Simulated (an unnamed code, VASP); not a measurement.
# Cross-check of Ti2O3 (Tistarite) between VASP and the unnamed code, part 2 of 2

Aim: how closely do two programs agree when they are given the same cell, functional and k mesh? The cell is taken from a series of runs on this material, whose earlier steps may have relaxed, scaled, displaced or heated it; both programs get it as it stands.

VASP 6.6.1 and the unnamed code.

So far: The structure; VASP: relaxation of cell and atoms, PBEsol, DFT+U.

## (3) the unnamed code: relaxation of cell and atoms, PBEsol, DFT+U

Level of this step: the unnamed code beside VASP: Kohn-Sham DFT, plane waves, PBEsol, DFT+U (unnamed code).

The unnamed code runs on its default PAW (the set named soft_2) files.

The same cell, functional, mesh and smearing now go to the unnamed code, which takes its cutoff from its data sets.

File input.yaml:

```yaml
crystal:
  lattice:
    - [2.5745, 1.486388268, 4.547333333]
    - [-2.5745, 1.486388268, 4.547333333]
    - [0.0, -2.972776536, 4.547333333]
  atoms:
    - { symbol: Ti, position: [0.345, 0.345, 0.345] }
    - { symbol: Ti, position: [0.155, 0.155, 0.155] }
    - { symbol: Ti, position: [0.655, 0.655, 0.655] }
    - { symbol: Ti, position: [0.845, 0.845, 0.845] }
    - { symbol: O, position: [0.567, 0.933, 0.25] }
    - { symbol: O, position: [0.25, 0.567, 0.933] }
    - { symbol: O, position: [0.933, 0.25, 0.567] }
    - { symbol: O, position: [0.433, 0.067, 0.75] }
    - { symbol: O, position: [0.75, 0.433, 0.067] }
    - { symbol: O, position: [0.067, 0.75, 0.433] }
kpoints:
  mp_grid: { grid: [8, 8, 8] }
scf:
  occupations: { method: fermi_dirac, width: 0.1 }
hamiltonian:
  xc: pbesol
  pseudopotentials: { kind: paw }
  hubbard: { sites: [{ species: Ti, l: d, u_eff: 3 }] }
output:
  forces: true
  stress: true
relax:
  f_tol: 0.01
  max_steps: 60
  cell: {}
```

The run is started by

```console
$ dft run input.yaml --threads 2 --pin off --max-ram 4096MiB --backend cpu --events-out ev --progress --plain --runs-dir out
```

Numbers of over 12 decimals in the logs are rounded to 6 here.

The program printed:

```text
Ti: projections on atomic orbitals take those of the free atom [Ne] 3s2 3p6 3d2 4s2, of charge +0.00 (hamiltonian.pseudopotentials.projection_atoms); the dataset's partial waves leave at most 4.1e-7 of an orbital's norm unspanned inside its sphere
O: projections on atomic orbitals take those of the free atom [He] 2s2 2p4, of charge +0.00 (hamiltonian.pseudopotentials.projection_atoms); the dataset's partial waves leave at most 1.9e-8 of an orbital's norm unspanned inside its sphere
Engine: dft, aarch64-unknown-linux-gnu
Pseudopotentials: kind: paw
Pseudopotential: Ti, paw, valence charge 12, recommended cutoff 420 eV (normal), Ti.paw
Pseudopotential: O, paw, valence charge 6, recommended cutoff 420 eV (normal), O.paw
Functional definition: PBEsol
  exchange = pbesol_x
  correlation = pbesol_c
Crystal: 10 atoms, lattice volume = 104.408 Å³
Basis set: ecut = 420 eV, 2019 PW (Γ), exchange–correlation on 80×80×80 points (8 copies of the dense FFT grid, shifted against one another)
Bands: 52, of which v1, the nominal top of the filled ones, is band 42 counted from 1 (41 counted from 0)
Symmetry: 12 space group operations
Space group: R-3c (ITA 167), of the structure as read, at distance tolerance 4.7e-5 Å
k-points: 65 of 512
Non-local potential: Ti, projectors of the file, l = 0: 3, l = 1: 2, l = 2: 3, l = 3: 1
Non-local potential: O, projectors of the file, l = 0: 2, l = 1: 2, l = 2: 1
PAW form: soft (Blöchl's): semilocal exchange-correlation on the pseudo side does not see the compensation charge
PAW frozen core: Ti, regenerated for the run's functional, and the local potential with it (the file was generated under x = pbe(κ = 0.804, μ = 0.219515), c = pbe(β = 0.066725))
PAW frozen core: O, regenerated for the run's functional, and the local potential with it (the file was generated under x = pbe(κ = 0.804, μ = 0.219515), c = pbe(β = 0.066725))
PAW one-centre angular grid: Ti, 590 points (default); XC on 64 Gauss nodes
PAW one-centre angular grid: O, 110 points (default); XC on 64 Gauss nodes
Initial density: superposition of atomic densities (chi_scale 0.1, normalization cell, long waves of neutral atoms under a Hubbard term (reshape's long-wave potential 0.00 eV rms, cloud 2.26 Å wide))
Initial wavefunctions: pseudopotential atomic-orbital guess
Functional: x = pbesol(κ = 0.804, μ = 0.123457), c = pbesol(β = 0.046)
SCF iter   1: F=—  HF=-13264.549562 eV  |F-HF|=—  |Δ(HF+E_count)|=         —  Δρ=5.58e-2  dr2=3.04e0  ethr=3.10e-3  ⟨swp⟩=4.8  Hψ=12322  notcnv=0
preconditioner: auto → Kerker (q_TF=auto, 2.631 Å⁻¹)  [metal: Δε(μ)=0.038 eV  Ē_g=9.765 eV  σ=0.100 eV  W_gap=0.10  n_scr=26 (ndim 8)  ℏωp=26.2 eV  f_vac=0.000  D(μ)=2.70/eV (n_scr^D=14)]
SCF iter   2: F=—  HF=-13264.691476 eV  |F-HF|=—  |Δ(HF+E_count)|=   1.42e-1  Δρ=3.68e-2  dr2=1.50e0  ethr=3.10e-3  ⟨swp⟩=2.0  Hψ=4236  notcnv=0
SCF iter   3: F=—  HF=-13264.621683 eV  |F-HF|=—  |Δ(HF+E_count)|=   6.98e-2  Δρ=9.45e-3  dr2=1.15e-1  ethr=1.78e-3  ⟨swp⟩=2.1  Hψ=5346  notcnv=0
SCF iter   4: F=—  HF=-13264.617016 eV  |F-HF|=—  |Δ(HF+E_count)|=   4.67e-3  Δρ=5.25e-3  dr2=3.01e-2  ethr=1.37e-4  ⟨swp⟩=2.2  Hψ=5814  notcnv=0
SCF iter   5: F=—  HF=-13264.619106 eV  |F-HF|=—  |Δ(HF+E_count)|=   2.09e-3  Δρ=2.05e-3  dr2=6.16e-3  ethr=3.58e-5  ⟨swp⟩=2.0  Hψ=5011  notcnv=0
SCF iter   6: F=—  HF=-13264.619598 eV  |F-HF|=—  |Δ(HF+E_count)|=   4.92e-4  Δρ=5.79e-4  dr2=6.74e-4  ethr=7.33e-6  ⟨swp⟩=2.0  Hψ=4626  notcnv=0
SCF iter   7: F=—  HF=-13264.619651 eV  |F-HF|=—  |Δ(HF+E_count)|=   5.33e-5  Δρ=2.01e-4  dr2=6.20e-5  ethr=8.03e-7  ⟨swp⟩=2.0  Hψ=4689  notcnv=0
SCF iter   8: F=—  HF=-13264.619671 eV  |F-HF|=—  |Δ(HF+E_count)|=   2.04e-5  Δρ=5.17e-5  dr2=2.43e-6  ethr=7.38e-8  ⟨swp⟩=2.0  Hψ=4738  notcnv=0
SCF iter   9: F=—  HF=-13264.619674 eV  |F-HF|=—  |Δ(HF+E_count)|=   2.07e-6  Δρ=1.14e-5  dr2=1.00e-7  ethr=1.19e-10  ⟨swp⟩=3.8  Hψ=13842  notcnv=0
SCF iter  10: F=-13264.619674 eV  HF=-13264.619674 eV  |F-HF|=2.56e-9  |Δ(HF+E_count)|=   5.05e-8  Δρ=3.10e-6  dr2=6.84e-9  ethr=1.19e-10  ⟨swp⟩=4.4  Hψ=10442  notcnv=0
SCF 1 converged in 10 iterations: F = -13264.619674 eV  dr2 = 6.84e-9
  greatest PAW one-centre occupation: 0.999 electrons in one spin orbital (limit 2), on the Ti atom at site 3 (counted from 0), in its partial waves of l = 0
relax step   1: F+E_penalty+E_count = -13264.61967362 eV  Δ(F+E_penalty+E_count) = +0.000e0 eV  max|allowed force component| = 7.259e-1 eV/Å  Δτ_max = 0.0000 Å  P = -2.069 GPa  Ω = 104.408 Å³  (10 SCF iters, dr2 threshold 1.00e-7 eV, accepted)
[...]
relax step   6: F+E_penalty+E_count = -13264.71277062 eV  Δ(F+E_penalty+E_count) = -1.322e-4 eV  max|allowed force component| = 3.188e-4 eV/Å  Δτ_max = 0.0003 Å  P = -0.001 GPa  Ω = 104.104 Å³  energy of the carried Pulay correction = +1.351e-3 eV  (4 SCF iters, dr2 threshold 1.50e-8 eV, accepted)
[...]
relax step   7: F+E_penalty+E_count = -13264.71172715 eV  Δ(F+E_penalty+E_count) = +1.043e-3 eV  max|allowed force component| = 3.023e-4 eV/Å  Δτ_max = 0.0000 Å  P = -0.017 GPa  Ω = 104.104 Å³  stress off target by 1.03e-1 GPa  SCF on the basis re-selected at this cell (its energy is not comparable with the rows above)  (5 SCF iters)
[...]
relax step   8: F+E_penalty+E_count = -13264.71171518 eV  Δ(F+E_penalty+E_count) = +1.197e-5 eV  max|allowed force component| = 3.106e-3 eV/Å  Δτ_max = 0.0007 Å  P = -0.029 GPa  Ω = 104.111 Å³  energy of the carried Pulay correction = -2.934e-5 eV  (5 SCF iters, dr2 threshold 2.65e-8 eV, accepted)
[...]
relax step   9: F+E_penalty+E_count = -13264.71176162 eV  Δ(F+E_penalty+E_count) = -4.645e-5 eV  max|allowed force component| = 3.112e-3 eV/Å  Δτ_max = 0.0000 Å  P = -0.029 GPa  Ω = 104.111 Å³  stress off target by 3.53e-2 GPa  SCF on the basis re-selected at this cell (its energy is not comparable with the rows above)  (5 SCF iters)
basis re-selected at this cell: Δ(F+E_penalty+E_count) = -4.645e-5 eV, ΔP = +0.000 GPa vs the last step (what re-selecting the basis moved, of the pressure what is left beyond the Pulay correction that the steps carried, after the strain that the cell walked since its last selection, with what the two solves' SCF thresholds leave and, on support functions, any second-order correction that the steps lacked; it is no m [...]
SCF converged after 5 iterations
Free energy (F): -13264.711762 eV
Harris-Foulkes:  -13264.711762 eV  (|F-HF|=3.64e-12)
Internal energy: -13264.698438 eV  (E = F + TS)
E sigma→0 (E₀):  -13264.705100 eV
Entropy (-TS):   -0.013324 eV (-1.332 meV/atom)
Fermi energy:    13.543950 eV
--- Per-component energies (eV) ---
  E_band       = -632.605992
  E_kinetic    = 2146.469404
  E_local      = -5244.705806  (includes V_loc(G=0)·N_el)
  E_nonlocal   = 317.212079
  E_hartree    = 2042.890617
  E_xc         = -829.493065
  E_vxc        = -1054.603812  (∫ρ·V_xc dr)
  E_hubbard    = 9.946396  (on-site DFT+U / exact-exchange correction)
  E_vhub       = 5.381981  (the Hubbard potential's part of the band-sum identity)
  E_paw        = -4999.765947  (= ΣΔE_a)
  E_vpaw       = -888.156325  (= ΣTr[D̂ρ^β])
  E_aug_tail   = 0.015136  (compensation charges beyond the density's cutoff)
  E_ewald      = -6708.036516
  E_core_change = 0.769265  (= ΣΔE_core)
  E_smearing   = -0.013324  (= −TS)
  E_closure    = -0.000000  (closes the sum)
  Σ components = -13264.711762   (vs F -13264.711762, Δ=0.00e0)
--- Forces (eV/Å), atoms counted from 1 ---
  atom   1  Ti     0.00000000     0.00000000    -0.00311150
  atom   2  Ti     0.00000000    -0.00000000     0.00311150
  atom   3  Ti    -0.00000000    -0.00000000     0.00311150
  atom   4  Ti    -0.00000000     0.00000000    -0.00311150
  atom   5  O      0.00173505    -0.00000000     0.00000000
  atom   6  O     -0.00086752     0.00150259    -0.00000000
  atom   7  O     -0.00086752    -0.00150259     0.00000000
  atom   8  O     -0.00173505     0.00000000    -0.00000000
  atom   9  O      0.00086752    -0.00150259     0.00000000
  atom  10  O      0.00086752     0.00150259    -0.00000000
  max |Σ_I F_I| component: 7.05e-18 eV/Å
--- Stress (GPa, compression-positive) ---
       -0.035319      -0.000000      -0.000000
       -0.000000      -0.035319       0.000000
       -0.000000       0.000000      -0.016633
  P = ⅓ Tr σ = -0.0291 GPa (-0.291 kbar)
Occupation matrices written to <dir>
--- Relaxed structure (7 steps of the walk, 7 accepted, 2 SCFs on fresh bases) ---
  F+E_penalty+E_count = -13264.71176162 eV   max|allowed force component| = 3.112e-3 eV/Å   (the final SCF, on the basis selected at the relaxed cell)
  cell:  # Å, volume = 104.1106 Å³
    - [2.585555, 1.492771, 4.495694]
    - [-2.585555, 1.492771, 4.495694]
    - [-1.188413405929778e-18, -2.985541, 4.495694]
  atoms:
    - { symbol: Ti, position: [0.341728, 0.341728, 0.341728] }
    - { symbol: Ti, position: [0.158272, 0.158272, 0.158272] }
    - { symbol: Ti, position: [0.658272, 0.658272, 0.658272] }
    - { symbol: Ti, position: [0.841728, 0.841728, 0.841728] }
    - { symbol: O, position: [0.565385, 0.934615, 0.250000] }
    - { symbol: O, position: [0.250000, 0.565385, 0.934615] }
    - { symbol: O, position: [0.934615, 0.250000, 0.565385] }
    - { symbol: O, position: [0.434615, 0.065385, 0.75] }
    - { symbol: O, position: [0.750000, 0.434615, 0.065385] }
    - { symbol: O, position: [0.065385, 0.75, 0.434615] }
```

Elapsed: 2.1 min, on 2 threads of Arm Neoverse V1, shared host; peak memory 0.82 GiB.

The column dr2 measures how far the density is from self-consistency, as an energy; F and HF (Harris–Foulkes) agree once it is small.

## (4) Comparison

Known differences besides the potentials themselves: U acts on the PAW sphere in VASP and on atomic orbitals in the unnamed code, so only states and trends compare; the cutoff is 420 eV in the unnamed code and 600 eV in VASP; the unnamed code makes its cores anew for this functional, VASP keeps those of its PBE data sets; the unnamed code adds a Pulay correction to the stress that steers its cell, VASP none. Total energies have different zeros and are not compared.

The two programs side by side:

| quantity | unnamed code | VASP | difference |
| --- | --- | --- | --- |
| volume (Å³) | 104.11 | 105.24 | -1.07 % |
| edge a after relaxation, in the typed setting (Å) | 5.397 | 5.450 | -0.97 % |

## (5) Outcome

```yaml
difference_in_volume_relaxation_of_cell_and_atoms_pbesol_dft_u: -1.1 %
```

The difference in volume is -1.1 % (relaxation of cell and atoms, PBEsol, DFT+U). How closely two codes agree says nothing of how well the functional describes the real material.

[Lines on the potential files, build, host, timing and source positions are cut from VASP's logs without a mark.]

[Logs are printed without paths, hosts, clocks, repeated set-up lines and the standing remarks that a program may print on its own settings, such as how far it seeks lower states.]

[Hosts, paths, dates, database ids (printed as entryN), source tags and the programs' standing remarks are cut or masked in the printed files.]

[VASP runs that did not converge can be left out without a line of their own.]
